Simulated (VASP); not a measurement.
# Ta2O5 (P1) in VASP: single point with PBEsol

Aim: the single point of Ta2O5 with PBEsol.

Everything below comes from runs of VASP 6.6.1. Logs are shortened: lines on timing, memory, paths and dates and some standing lists are left out, and cuts for length are marked.

### Step 1. The cell of the first run

The typed cell holds 14 atoms: a = 3.901 Å, b = 3.901 Å, c = 9.924 Å, α = 92.74°, β = 92.74°, γ = 81.18°.

### Step 2. Single point, PBEsol (the distance across one plane changed)

INCAR

```
SYSTEM = Ta2O5
ALGO     = Normal         ! electronic algorithm
EDIFF    = 1E-6           ! SCF threshold, eV
ENCUT    = 520            ! plane-wave cutoff, eV
GGA      = PS             ! functional
ISIF     = 2              ! what is computed and relaxed
ISMEAR   = 0              ! smearing method
LASPH    = .TRUE.         ! aspherical terms in the spheres
LCHARG   = .FALSE.        ! write CHGCAR
LREAL    = .FALSE.        ! projectors in reciprocal space
LWAVE    = .FALSE.        ! write WAVECAR
NBANDS   = 65             ! bands
NELM     = 100            ! most SCF steps
PREC     = Accurate       ! precision mode
SIGMA    = 0.05           ! smearing width, eV
```

KPOINTS

```
k-points
0
G
  7 7 3
  0 0 0
```

POSCAR

```
Ta2O5
1.0
   -2.9621467470      2.5380406705     -0.0166874688
   -2.9621467470     -2.5380406705     -0.0166874688
    0.5683583667      0.0000000000      9.9079298192
Ta O
4 10
Direct
    0.9172352474      0.9974806823      0.7521801059
    0.4156396919      0.4958851268      0.2370355829
    0.5078417716      0.5880872065      0.9662389940
    0.0062462161      0.0864916510      0.4510944710
    0.6954547938      0.1044860997      0.9372453301
    0.1938592384      0.6028905443      0.4221008071
    0.2370832211      0.3664077615      0.0639883149
    0.7386787766      0.8680033170      0.5791328379
    0.9802635082      0.5250589458      0.8592095500
    0.4786679527      0.0234633903      0.3440650269
    0.1357235815      0.2650481219      0.6241417390
    0.6341280260      0.7634525664      0.1089972159
    0.4008363542      0.8098676601      0.7811737698
    0.8992407987      0.3082721046      0.2660292468
```

Potentials or basis: VASP PAW PBE potentials, release 64 (Ta_pv, O).

Started as:

```bash
$ cat potpaw_PBE.64/Ta_pv/POTCAR potpaw_PBE.64/O/POTCAR > POTCAR
$ mpirun -np 1 vasp_std > vasp.out
```

OUTCAR:

```text
SYSTEM = Ta2O5
   EDIFF = 1E-6
   ENCUT = 520
   GGA = PS
   ISIF = 2
   ISMEAR = 0
   LASPH = .TRUE.
   LREAL = .FALSE.
   NELM = 100
   PREC = Accurate

 ion  position               nearest neighbor table
   1  0.917  0.997  0.752-   8 1.90  13 1.93  11 1.98   5 2.06   9 2.15  13 2.28   9 2.31   4 3.07
                             3 3.32   3 3.33   3 3.33
   2  0.416  0.496  0.237-   7 1.90  14 1.93  12 1.98   6 2.06  10 2.15  14 2.28  10 2.31   3 2.78
                             4 3.32   4 3.33   4 3.33
   3  0.508  0.588  0.966-  12 1.63   7 1.81   5 1.93  13 2.06   9 2.15   5 2.28   9 2.31   2 2.78
                             1 3.32   1 3.33   1 3.33
   4  0.006  0.086  0.451-  11 1.90   6 1.93   8 1.98  14 2.06  10 2.15   6 2.28  10 2.31   1 3.07
                             2 3.32   2 3.33   2 3.33
   5  0.695  0.104  0.937-   3 1.93   1 2.06   3 2.28
   6  0.194  0.603  0.422-   4 1.93   2 2.06   4 2.28
   7  0.237  0.366  0.064-   3 1.81   2 1.90
   8  0.739  0.868  0.579-   1 1.90   4 1.98
   9  0.980  0.525  0.859-   3 2.15   1 2.15   3 2.31   1 2.31
  10  0.479  0.023  0.344-   2 2.15   4 2.15   4 2.31   2 2.31
  11  0.136  0.265  0.624-   4 1.90   1 1.98
  12  0.634  0.763  0.109-   3 1.63   2 1.98
  13  0.401  0.810  0.781-   1 1.93   3 2.06   1 2.28
  14  0.899  0.308  0.266-   2 1.93   4 2.06   2 2.28

  LATTYP: Found a base centered monoclinic cell.
 ALAT       =     5.9243875033
 B/A-ratio  =     0.8568111620
 C/A-ratio  =     1.6751466841
 COS(beta)  =    -0.0628931669

  Lattice vectors:

 A1 = (  -2.9621467470,   2.5380406705,  -0.0166874688)
 A2 = (  -2.9621467470,  -2.5380406705,  -0.0166874688)
 A3 = (   0.5683583667,   0.0000000000,   9.9079298192)

Analysis of symmetry for initial positions (statically):
=====================================================================
 Subroutine PRICEL returns:
 Original cell was already a primitive cell.

 Routine SETGRP: Setting up the symmetry group for a
 base centered monoclinic supercell.

 Subroutine GETGRP returns: Found  1 space group operations
 (whereof  1 operations were pure point group operations)
 out of a pool of  4 trial point group operations.

The static configuration has the point symmetry C_1 .

Analysis of symmetry for dynamics (positions and initial velocities):
=====================================================================
 Subroutine PRICEL returns:
 Original cell was already a primitive cell.

 Routine SETGRP: Setting up the symmetry group for a
 base centered monoclinic supercell.

 Subroutine GETGRP returns: Found  1 space group operations
 (whereof  1 operations were pure point group operations)
 out of a pool of  4 trial point group operations.

The dynamic configuration has the point symmetry C_1 .

 Subroutine INISYM returns: Found  1 space group operations
 (whereof  1 operations are pure point group operations),
 and found     1 'primitive' translations

----------------------------------------------------------------------------------------

                                     Primitive cell

  volume of cell :     148.9285

  direct lattice vectors                    reciprocal lattice vectors
    -2.962146747  2.538040671 -0.016687469    -0.168851065  0.197002359  0.009685970
    -2.962146747 -2.538040671 -0.016687469    -0.168851065 -0.197002359  0.009685970
     0.568358367  0.000000000  9.907929819    -0.000568776  0.000000000  0.100961885

  length of vectors
     3.900800209  3.900800209  9.924218082     0.259642889  0.259642889  0.100963487

  position of ions in fractional coordinates (direct lattice)
     0.917235247  0.997480682  0.752180106
     0.415639692  0.495885127  0.237035583
     0.507841772  0.588087206  0.966238994
     0.006246216  0.086491651  0.451094471
     0.695454794  0.104486100  0.937245330
     0.193859238  0.602890544  0.422100807
     0.237083221  0.366407761  0.063988315
     0.738678777  0.868003317  0.579132838
     0.980263508  0.525058946  0.859209550
     0.478667953  0.023463390  0.344065027
     0.135723582  0.265048122  0.624141739
     0.634128026  0.763452566  0.108997216
     0.400836354  0.809867660  0.781173770
     0.899240799  0.308272105  0.266029247
[... 29 lines left out ...]
    -0.024121581  0.028143194  0.001383710     0.142857143  0.000000000 -0.000000000
    -0.024121581 -0.028143194  0.001383710     0.000000000  0.142857143 -0.000000000
    -0.000189592  0.000000000  0.033653962     0.000000000  0.000000000  0.333333333

  Length of vectors
     0.037091841  0.037091841  0.033654496

  Shift w.r.t. Gamma in fractional coordinates (k-lattice)
     0.000000000  0.000000000  0.000000000

 Subroutine IBZKPT returns following result:
 ===========================================

 Found     74 irreducible k-points:

 Following reciprocal coordinates:
            Coordinates               Weight
  0.000000  0.000000  0.000000      1.000000
  0.142857 -0.000000  0.000000      2.000000
  0.000000 -0.142857 -0.000000      2.000000
  0.285714  0.000000  0.000000      2.000000
 -0.000000 -0.285714  0.000000      2.000000
  0.428571 -0.000000  0.000000      2.000000
[... 16 lines left out ...]
 -0.285714  0.285714  0.000000      2.000000
  0.428571  0.428571  0.000000      2.000000
 [... further k-points ...]
   k-points           NKPTS =     74   k-points in BZ     NKDIM =     74   number of bands    NBANDS=     65
   number of dos      NEDOS =    301   number of ions     NIONS =     14
   total plane-waves  NPLWV =  72000
   dimension x,y,z NGX =    30 NGY =   30 NGZ =   80
   dimension x,y,z NGXF=    60 NGYF=   60 NGZF=  160
   ions per type =               4  10
   NGX,Y,Z   is equivalent  to a cutoff of  12.79, 12.79, 13.40 a.u.
   NGXF,Y,Z  is equivalent  to a cutoff of  25.57, 25.57, 26.80 a.u.
 SYSTEM =  Ta2O5
   PREC   = accura    normal or accurate (medium, high low for compatibility)
   ISTART =      0    job   : 0-new  1-cont  2-samecut
   ICHARG =      2    charge: 1-file 2-atom 10-const
   ISPIN  =      1    spin polarized calculation?
   LNONCOLLINEAR =      F non collinear calculations
   LSORBIT =      F    spin-orbit coupling
   LASPH  =      T    aspherical Exc in radial PAW
   ENCUT  =  520.0 eV  38.22 Ry    6.18 a.u.   7.25  7.25 18.45*2*pi/ulx,y,z
   NELM   =    100;   NELMIN=  2; NELMDL= -5     # of ELM steps
   EDIFF  = 0.1E-05   stopping-criterion for ELM
   LREAL  =      F    real-space projection
   EDIFFG = 0.1E-04   stopping-criterion for IOM
   NSW    =      0    number of steps for IOM
   IBRION =     -1    ionic relax: 0-MD 1-quasi-New 2-CG
   NFREE  =      0    steps in history (QN), initial steepest desc. (CG)
   ISIF   =      2    stress and relaxation
   ISYM   =      2    0-nonsym 1-usesym 2-fastsym
   POTIM  = 0.5000    time-step for ionic-motion
   TEBEG  =    0.0;   TEEND  =   0.0 temperature during run
   PSTRESS=    0.0 pullay stress
   NELECT =     104.0000    total number of electrons
   NUPDOWN=      -1.0000    fix difference up-down
   EMIN   =  10.00;   EMAX   =-10.00  energy-range for DOS
   EFERMI =   0.00;   METHOD = LEGACY
   ISMEAR =     0;   SIGMA  =   0.05  broadening in eV -4-tet -1-fermi 0-gaus
   EFERMI_NEDOS =   21; number of points for ismear=-14 and -15
   IALGO  =     38    algorithm
   IMIX   =      4    mixing-type and parameters
     AMIX     =   0.40;   BMIX     =  1.00
     AMIX_MAG =   1.60;   BMIX_MAG =  1.00
  volume/ion in A,a.u.               =      10.64        71.79
  Fermi-wavevector in a.u.,A,eV,Ry     =   1.452424  2.744683 28.701968  2.109535
  Thomas-Fermi vector in A             =   2.569807
   LORBIT       =      0    0 simple, 1 ext, 2 COOP (PROOUT), +10 PAW based schemes
   GGA     = PS    functional components
   LHFCALC =     F    Hartree Fock is set to
   AEXX    =    0.0000 exact exchange contribution
   IVDW    =     0    specifies the selected vdW correction
   LEPSILON=     F    determine dielectric tensor
   LRPA    =     F    only Hartree local field effects (RPA)
 non-spin polarized calculation
 Gauss-broadening in eV      SIGMA  =   0.05
  energy-cutoff  :      520.00
  volume of cell :      148.93
 maximum number of plane-waves:      4031
 NGX is ok and might be reduce to    30
   NGX = 15   NGY = 15   NGZ = 37

 number of electron     104.0000010 magnetization

 Free energy of the ion-electron system (eV)
  ---------------------------------------------------
  ext. energy  EPLUGINS =         0.00000000
  ---------------------------------------------------
  free energy    TOTEN  =      -134.70758066 eV

  energy without entropy =     -134.70758066  energy(sigma->0) =     -134.70758066

 E-fermi :   4.1609     XC(G=0): -11.9374

 val. band max:        3.9397621320   @ k =   0.0000   0.0000   0.0000
 cond. band min:       5.7455118974   @ k =   0.4286  -0.0000   0.3333
 fundamental gap:      1.8057497654
 Fermi energy:         4.1609427118

 k-point     1 :       0.0000    0.0000    0.0000
  band No.  band energies     occupation
      1     -31.9582      2.00000
      2     -31.6723      2.00000
      3     -31.5408      2.00000
      4     -31.2367      2.00000
      5     -31.1673      2.00000
      6     -31.0438      2.00000
[... 1597 lines left out ...]
     63       9.3613      0.00000
     64       9.5298      0.00000

 [... further k-points ...]

 [bands above 64 left out]

------------------------ aborting loop because EDIFF is reached ----------------------------------------

  FORCE on cell =-STRESS in cart. coord.  units (eV):
  Direction    XX          YY          ZZ          XY          YZ          ZX
  --------------------------------------------------------------------------------------
  -------------------------------------------------------------------------------------
  Total       13.6598108      4.0650077     32.0207718      0.1882579      0.2286852     -1.9176196
  in kB      146.9527009     43.7314890    344.4805332      2.0252852      2.4602029    -20.6298159
  external PRESSURE =     178.3882411 kB  Pullay stress =       0.0000000 kB

 VOLUME and BASIS-vectors are now :
 -----------------------------------------------------------------------------
  energy-cutoff  :      520.00
  volume of cell :      148.93
      direct lattice vectors                 reciprocal lattice vectors
    -2.962146747  2.538040671 -0.016687469    -0.168851065  0.197002359  0.009685970
    -2.962146747 -2.538040671 -0.016687469    -0.168851065 -0.197002359  0.009685970
     0.568358367  0.000000000  9.907929819    -0.000568776  0.000000000  0.100961885

 POSITION                                       TOTAL-FORCE (eV/Angst)
 -----------------------------------------------------------------------------------
     -5.24416     -0.20367      7.42060         0.108800      0.036369      1.522117
     -2.56535     -0.20367      2.33332         0.986302      0.032105      3.404012
     -2.69713     -0.20367      9.55514         2.015915      0.850988    -17.180742
     -0.01832     -0.20367      4.46786         0.063829     -0.161916      1.339727
     -1.83685      1.49990      9.27281        -0.531452      0.875579     -0.938356
     -2.12019     -1.03814      4.16885         0.038904      0.306401     -0.349827
     -1.75126     -0.32823      0.62392         3.403309     -0.259810      4.439775
     -4.43007     -0.32823      5.71120         0.103733     -0.048213     -0.940073
     -3.97065      1.15533      8.48787         0.141318     -0.446879     -1.174146
     -1.29183      1.15533      3.40059         0.000083     -0.037454     -0.465014
     -0.83241     -0.32823      6.17726        -0.226393      0.025974     -0.747141
     -4.07789     -0.32823      1.05661        -5.810739     -0.566846     12.201713
     -3.14230     -1.03814      7.71961        -0.204966     -0.399531     -0.650583
     -3.42563      1.49990      2.61565        -0.088642     -0.206767     -0.461462
 -----------------------------------------------------------------------------------
    total drift:                                0.000037      0.000524     -0.000178

  FREE ENERGIE OF THE ION-ELECTRON SYSTEM (eV)
  ---------------------------------------------------
  free  energy   TOTEN  =      -134.7075806590 eV

  energy  without entropy=     -134.7075806590  energy(sigma->0) =     -134.70758066
```

Wall time 17 min (1 thread of Oxide Virtual Turin-like, shared host); peak memory 0.56 GiB.

Results:

| Property | Result |
| --- | --- |
| Free energy | -134.7076 eV |
| Pressure | 17.8 GPa |
| Largest force | 17.320 eV/Å |
| Band gap on the k mesh | 1.81 eV (least direct gap 2.15 eV) |

Forces in eV/Å, atoms in the order of the input:
```
Ta    0.109   0.036   1.522
Ta    0.986   0.032   3.404
Ta    2.016   0.851 -17.181
Ta    0.064  -0.162   1.340
O    -0.531   0.876  -0.938
O     0.039   0.306  -0.350
O     3.403  -0.260   4.440
O     0.104  -0.048  -0.940
O     0.141  -0.447  -1.174
O     0.000  -0.037  -0.465
O    -0.226   0.026  -0.747
O    -5.811  -0.567  12.202
O    -0.205  -0.400  -0.651
O    -0.089  -0.207  -0.461
```

Stress tensor (GPa, compression positive):
```
14.70  0.20 -2.06
 0.20  4.37  0.25
-2.06  0.25 34.45
```

Levels at points of the mesh, in eV from the valence-band top:
| k point | band 49 | band 50 | band 51 | band 52 | band 53 | band 54 | band 55 | band 56 |
| --- | --- | --- | --- | --- | --- | --- | --- | --- |
| (0.00, 0.00, 0.00) | -1.30 | -1.15 | -0.91 | 0.00 | 2.85 | 3.08 | 3.42 | 3.69 |

Caveat: the cell differs from its parent crystal (the distance across one plane changed); the stress differs along the axes, from 4 to 34 GPa; the PAW data sets were made with another functional, which shifts forces and pressure a little; spin-orbit coupling is left out, which moves the levels of the heavy elements. A k mesh can miss the band edges.
